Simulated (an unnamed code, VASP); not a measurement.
# Cross-check of CuRhO2 between VASP and the unnamed code, part 2 of 2

Aim: how closely do two programs agree when they are given the same cell, functional and k mesh? Of the first pair: The structure shown is the start of the unnamed-code relaxation below; VASP solves that cell, so the two are compared at the walk's first step.

VASP 6.6.1 and the unnamed code.

So far: Set-up; the unnamed code: relaxation, HSE06.

## 3. VASP: single point, HSE06, start cell, pair 1

Level of this step: HSE06, no spin polarisation; plane waves and PAW (Cu, Rh_pv, O) (VASP).

The same cell, functional, mesh and smearing now go to VASP, with its own data sets.

Lines of VASP's logs that name or quote its potential files are left out.

The run reads the wave functions of an earlier VASP run, which isn't shown here.

Input file INCAR:

```
SYSTEM = CuRhO2
PREC = Accurate
ENCUT = 520
EDIFF = 1E-06
NELM = 100
ISMEAR = 0
SIGMA = 0.02
LREAL = .FALSE.
ALGO = Normal
LHFCALC = .TRUE.
AEXX = 0.25
GGA = PE
HFSCREEN = 0.208
LASPH = .TRUE.
NBANDS = 25
PRECFOCK = Fast
LORBIT = 11
LWAVE = .FALSE.
LCHARG = .FALSE.
KPAR = 16
ISIF = 2
```

Input file POSCAR:

```
CuRhO2
1.0
    1.5375000000      0.8876760000      5.7216670000
   -1.5375000000      0.8876760000      5.7216670000
    0.0000000000     -1.7753520000      5.7216670000
Cu Rh O
1 1 2
Direct
    0.0000000000      0.0000000000      0.0000000000
    0.4999999709      0.4999999709      0.4999999709
    0.1109999935      0.1109999935      0.1109999935
    0.8889999482      0.8889999482      0.8889999482
```

Input file KPOINTS:

```
Automatic mesh
0
Gamma
6 6 6
0 0 0
```

Potentials, in the order of the species: Cu, Rh_pv and O (PBE family, release 64).

Launch:

```console
> mpirun -np 16 vasp_std
```

Numbers of over 12 decimals in the logs are rounded to 6 here.

The program printed:

```text
[banner, memory and clock lines left out]
running   16 mpi-ranks, on    1 nodes
 distrk:  each k-point on    1 cores,   16 groups
 distr:  one band on    1 cores,    1 groups

 POSCAR found type information on POSCAR CuRhO
 POSCAR found :  3 types and       4 ions
|                                                                             |
|           W    W    AA    RRRRR   N    N  II  N    N   GGGG   !!!           |
|           W    W   A  A   R    R  NN   N  II  NN   N  G    G  !!!           |
|           W    W  A    A  R    R  N N  N  II  N N  N  G       !!!           |
|           W WW W  AAAAAA  RRRRR   N  N N  II  N  N N  G  GGG   !            |
|           WW  WW  A    A  R   R   N   NN  II  N   NN  G    G                |
|           W    W  A    A  R    R  N    N  II  N    N   GGGG   !!!           |
|                                                                             |
|     For optimal performance we recommend to set                             |
|       NCORE = 2 up to number-of-cores-per-socket                            |
|     NCORE specifies how many cores store one orbital (NPAR=cpu/NCORE).      |
|     This setting can greatly improve the performance of VASP for DFT.       |
|     The default, NCORE=1 might be grossly inefficient on modern             |
|     multi-core architectures or massively parallel machines. Do your        |
|     Unfortunately you need to use the default for GW and RPA                |
|     calculations (for HF NCORE is supported but not extensively tested      |
|     yet).                                                                   |
|                                                                             |

 LDA part: xc-table for (Slater+PW92), standard interpolation
 found WAVECAR, reading the header
 POSCAR, INCAR and KPOINTS ok, starting setup
 FFT: planning ... GRIDC
 FFT: planning ... GRID_SOFT
 FFT: planning ... GRID
 reading WAVECAR
 the WAVECAR file was read successfully
 initial charge from wavefunction
 entering main loop
       N       E                     dE             d eps       ncg     rms          rms(c)
DAV:   1    -0.295718354087E+02   -0.29572E+02   -0.17692E+00  2369   0.261E+01    0.358E+00
DAV:   2    -0.294778474246E+02    0.93988E-01   -0.84120E-01  2153   0.292E+01    0.223E+00
DAV:   3    -0.294911857887E+02   -0.13338E-01   -0.56125E-02  2293   0.594E+00    0.136E+00
DAV:   4    -0.294897501527E+02    0.14356E-02   -0.12711E-02  2249   0.342E+00    0.869E-01
DAV:   5    -0.294894874429E+02    0.26271E-03   -0.28144E-03  2306   0.133E+00    0.540E-01
DAV:   6    -0.294894242945E+02    0.63148E-04   -0.26371E-04  2246   0.183E-01    0.314E-01
DAV:   7    -0.294893966107E+02    0.27684E-04   -0.68150E-05  2139   0.254E-01    0.181E-01
DAV:   8    -0.294893903960E+02    0.62147E-05   -0.16453E-05  2019   0.444E-02    0.110E-01
DAV:   9    -0.294893887520E+02    0.16440E-05   -0.35073E-06  1681   0.209E-02    0.649E-02
DAV:  10    -0.294893883699E+02    0.38210E-06   -0.82705E-07  1169   0.209E-02
   1 F= -.29489388E+02 E0= -.29489388E+02  d E =-.191284E-17
```

From OUTCAR (step 3):

```text
ion  position               nearest neighbor table
   1  0.000  0.000  0.000-   3 1.91   4 1.91
   2  0.500  0.500  0.500-   4 2.02   3 2.02   4 2.02   4 2.02   3 2.02   3 2.02
   3  0.111  0.111  0.111-   1 1.91   2 2.02   2 2.02   2 2.02
   4  0.889  0.889  0.889-   1 1.91   2 2.02   2 2.02   2 2.02

  LATTYP: Found a trigonal (rhomboedric) cell.
 ALAT       =     5.9907719194
 COS(alpha) =     0.8682669723

 Subroutine GETGRP returns: Found 12 space group operations
 (whereof 12 operations were pure point group operations)

The static configuration has the point symmetry D_3d.

 Found     32 irreducible k-points:

   k-points           NKPTS =     32   k-points in BZ     NKDIM =    216   number of bands    NBANDS=     25

   dimension x,y,z NGX =    48 NGY =   48 NGZ =   48
   dimension x,y,z NGXF=    96 NGYF=   96 NGZF=   96

   ENCUT  =  520.0 eV  38.22 Ry    6.18 a.u.  11.14 11.14 11.14*2*pi/ulx,y,z

   NELECT =      38.0000    total number of electrons

 k-points in reciprocal lattice and weights: Automatic mesh
   0.00000000  0.00000000  0.00000000       0.005
   0.16666667 -0.00000000 -0.00000000       0.028
   0.33333333  0.00000000 -0.00000000       0.028
   0.50000000  0.00000000 -0.00000000       0.014
   0.16666667  0.16666667 -0.00000000       0.028
   0.33333333  0.16666667 -0.00000000       0.056
   0.50000000  0.16666667 -0.00000000       0.056
  -0.33333333  0.16666667  0.00000000       0.056
  -0.16666667  0.16666667  0.00000000       0.028
[...]
-0.33333333  0.50000000  0.33333333       0.028
   0.50000000  0.50000000  0.50000000       0.005

  exchange ACFDT corr.  =         0.00000000  see jH, gK, PRB 81, 115126

 average (electrostatic) potential at core
       1 -56.7436       2 -70.6438       3 -64.0373       4 -64.0372

 E-fermi :   5.0847

 k-point     1 :       0.0000    0.0000    0.0000
  band No.  band energies     occupation
    ...
     15       2.5313      2.00000
     16       2.5313      2.00000
     17       2.9921      2.00000
     18       2.9921      2.00000
     19       4.2821      2.00000
     20       8.3860      0.00000
     21      10.0640      0.00000
     22      10.0640      0.00000
     23      13.3099      0.00000
     24      15.4382      0.00000
    ...

 k-point     2 :       0.1667   -0.0000   -0.0000
  band No.  band energies     occupation
    ...
     15       2.5905      2.00000
     16       2.6017      2.00000
     17       3.5124      2.00000
     18       3.7575      2.00000
     19       4.3106      2.00000
     20       8.6388      0.00000
     21       9.2850      0.00000
     22       9.8573      0.00000
     23      14.3910      0.00000
     24      16.0604      0.00000
    ...

 k-point     3 :       0.3333    0.0000   -0.0000
  band No.  band energies     occupation
    ...
     15       2.8622      2.00000
     16       3.0010      2.00000
     17       3.8973      2.00000
     18       4.0351      2.00000
     19       4.3365      2.00000
     20       8.5700      0.00000
     21       9.2446      0.00000
     22       9.6698      0.00000
     23      14.4162      0.00000
     24      15.9918      0.00000
    ...

  Total        1.2191423      1.2191422     -1.2566051      0.0000000     -0.0000000      0.0000000
  in kB       41.6890068     41.6890031    -42.9700602      0.0000000     -0.0000000      0.0000000
  external PRESSURE =      13.4693166 kB  Pullay stress =       0.0000000 kB

  energy-cutoff  :      520.00
  volume of cell :       46.85
      direct lattice vectors                 reciprocal lattice vectors
     1.537500000  0.887676000  5.721667000     0.325203252  0.187756193  0.058258080
    -1.537500000  0.887676000  5.721667000    -0.325203252  0.187756193  0.058258080
     0.000000000 -1.775352000  5.721667000     0.000000000 -0.375512387  0.058258080

 POSITION                                       TOTAL-FORCE (eV/Angst)
 -----------------------------------------------------------------------------------
      0.00000      0.00000      0.00000         0.000000      0.000000     -0.000000
      0.00000      0.00000      8.58250         0.000000      0.000000     -0.000000
      0.00000      0.00000      1.90531         0.000000      0.000000     -1.268782
      0.00000      0.00000     15.25968         0.000000      0.000000      1.268782
 -----------------------------------------------------------------------------------
    total drift:                               -0.000001      0.000000      0.001741

  FREE ENERGIE OF THE ION-ELECTRON SYSTEM (eV)
  ---------------------------------------------------
  free  energy   TOTEN  =       -29.4893883699 eV

  energy  without entropy=      -29.4893883699  energy(sigma->0) =      -29.48938837

 total charge
# of ion       s       p       d       tot
------------------------------------------
    1        0.392   0.253   9.301   9.946
    2        0.357   6.350   7.017  13.723
    3        1.552   3.492   0.000   5.044
    4        1.552   3.492   0.000   5.044
--------------------------------------------------
tot          3.853  13.587  16.318  33.757

[... 3 further parts left out ...]
```

This run has no spin polarisation, so a moment on Cu and Rh, if there is one, isn't seen.

## 4. Differences

Known differences besides the potentials themselves: exact exchange at q = 0 is treated differently, which shows on coarse meshes; VASP keeps PBE cores, the unnamed code makes them for the functional; the data sets hold 48 valence electrons in the unnamed code (on its default PAW (the set named soft_2) files) and 38 in VASP; the cutoff is 420 eV in the unnamed code and 520 eV in VASP; VASP takes a coarser grid for exact exchange (PRECFOCK = Fast). Total energies have different zeros and are not compared.

Forces (eV/Å; atoms numbered as in POSCAR):

| atom | unnamed code x, y, z | VASP x, y, z |
| --- | --- | --- |
| Cu1 | 0.000, 0.000, 0.000 | 0.000, 0.000, 0.000 |
| Rh2 | 0.000, 0.000, 0.000 | 0.000, 0.000, 0.000 |
| O3 | 0.000, 0.000, -1.283 | 0.000, 0.000, -1.269 |
| O4 | 0.000, 0.000, 1.283 | 0.000, 0.000, 1.269 |

The forces differ by 5.9 meV/Å r.m.s., which is 1.1 % of the r.m.s. force of 0.518 eV/Å (both taken over all components).

## 5. The unnamed code: relaxation, HSE06

This run makes the geometry at which the two programs are then compared. The cell compared in this pair holds 46.59 Å³, against 46.85 Å³ for the pair before.

The structure compared here is the end of the unnamed-code relaxation.

This is the run of step 2 again, met here at its other cell.

## 6. VASP: single point, HSE06, relaxed cell, pair 2

The same cell, functional, mesh and smearing now go to VASP, with its own data sets.

The run reads the wave functions of an earlier VASP run, which isn't shown here.

INCAR is that of step 3.

Input file POSCAR:

```
CuRhO2
1.0
    1.5404911787      0.8894029967      5.6677827297
   -1.5404911787      0.8894029967      5.6677827297
    0.0000000000     -1.7788059935      5.6677827297
Cu Rh O
1 1 2
Direct
    0.0000000000      0.0000000000      0.0000000000
    0.5000000000      0.5000000000      0.5000000000
    0.1082981624      0.1082981624      0.1082981624
    0.8917018376      0.8917018376      0.8917018376
```

KPOINTS is that of step 3.

Launch:

```console
> mpirun -np 16 vasp_std
```

The program printed:

```text
[banner, memory and clock lines left out]
running   16 mpi-ranks, on    1 nodes
[...]
[... a notice as in an earlier step ...]

 LDA part: xc-table for (Slater+PW92), standard interpolation
 found WAVECAR, reading the header
 POSCAR, INCAR and KPOINTS ok, starting setup
[...]
reading WAVECAR
 the WAVECAR file was read successfully
 initial charge from wavefunction
 entering main loop
       N       E                     dE             d eps       ncg     rms          rms(c)
DAV:   1    -0.296483313321E+02   -0.29648E+02   -0.18142E+00  2376   0.272E+01    0.349E+00
DAV:   2    -0.295404656192E+02    0.10787E+00   -0.91442E-01  2162   0.330E+01    0.218E+00
DAV:   3    -0.295563909635E+02   -0.15925E-01   -0.65208E-02  2227   0.676E+00    0.132E+00
DAV:   4    -0.295552804014E+02    0.11106E-02   -0.13385E-02  2312   0.346E+00    0.849E-01
[...]
DAV:   8    -0.295549427229E+02    0.64888E-05   -0.15550E-05  2322   0.584E-02    0.108E-01
DAV:   9    -0.295549409945E+02    0.17284E-05   -0.29249E-06  1482   0.202E-02    0.635E-02
DAV:  10    -0.295549404976E+02    0.49695E-06   -0.95860E-07  1039   0.214E-02
   1 F= -.29554940E+02 E0= -.29554940E+02  d E =-.975072E-19
```

OUTCAR, selected parts (step 6):

```text
  Total        0.1127757      0.1127757      0.3641733      0.0000000     -0.0000000      0.0000000
  in kB        3.8779655      3.8779655     12.5226559      0.0000000     -0.0000000      0.0000000
  external PRESSURE =       6.7595290 kB  Pullay stress =       0.0000000 kB

 POSITION                                       TOTAL-FORCE (eV/Angst)
 -----------------------------------------------------------------------------------
      0.00000      0.00000      0.00000         0.000000     -0.000000     -0.000000
      0.00000     -0.00000      8.50167         0.000000     -0.000000      0.000000
      0.00000     -0.00000      1.84143         0.000000     -0.000000      0.040167
      0.00000     -0.00000     15.16192         0.000000      0.000000     -0.040167
 -----------------------------------------------------------------------------------
    total drift:                                0.000002     -0.000001     -0.000002

  FREE ENERGIE OF THE ION-ELECTRON SYSTEM (eV)
  ---------------------------------------------------
  free  energy   TOTEN  =       -29.5549404976 eV

  energy  without entropy=      -29.5549404976  energy(sigma->0) =      -29.55494050

[... 1 part as in an earlier step ...]

[... 2 further parts left out ...]
[key lines of the parts left out:]
E-fermi :   5.2141
```

The run ends at a pressure of 0.68 GPa, with forces up to 0.040 eV/Å.

## 7. Side by side

What differs besides the data sets and the points named for the pairs above, as far as they apply: the data sets hold 48 valence electrons in the unnamed code (on its default PAW (the set named soft_2) files) and 38 in VASP; the unnamed code's pressure holds a Pulay correction, VASP's none. Total energies have different zeros and are not compared.

Both answers:

| quantity | unnamed code | VASP | difference |
| --- | --- | --- | --- |
| pressure (GPa) | 0.00 | 0.68 | -0.68 |
| gap on the k mesh (eV) | 2.376 | 2.375 | +0.001 |

The largest component of a force difference here is 40 meV/Å. A gap on the mesh is an upper bound, since the band edges may lie between its points.

## 8. Outcome

```
r.m.s. force difference (single point, HSE06, start cell, pair 1)   : 1.1 % of the r.m.s. force
r.m.s. force difference (single point, HSE06, relaxed cell, pair 2) : 16 meV/Å
difference in pressure (single point, HSE06, relaxed cell, pair 2)  : -0.68 GPa
```

**Reading.** The r.m.s. force difference is 16 meV/Å (single point, HSE06, relaxed cell, pair 2), beyond the 12 meV/Å picked in this series as the mark of a large difference. The data sets hold unlike numbers of valence electrons (48 in the unnamed code and 38 in VASP), so part of the differences may come from the potentials. What causes the difference of the single point, HSE06, relaxed cell, pair 2 pair stays open here. Such differences can come from data sets, numerical settings and the points named under the comparisons, not from the functional's error against experiment.

[Lines on the potential files, build, host, timing and source positions are cut from VASP's logs without a mark.]

[Logs are printed without paths, hosts, clocks, repeated set-up lines and the standing remarks that a program may print on its own settings, such as how far it seeks lower states.]

[Hosts, paths, dates, database ids (printed as entryN), source tags and the programs' standing remarks are cut or masked in the printed files.]

[VASP runs that did not converge can be left out without a line of their own.]
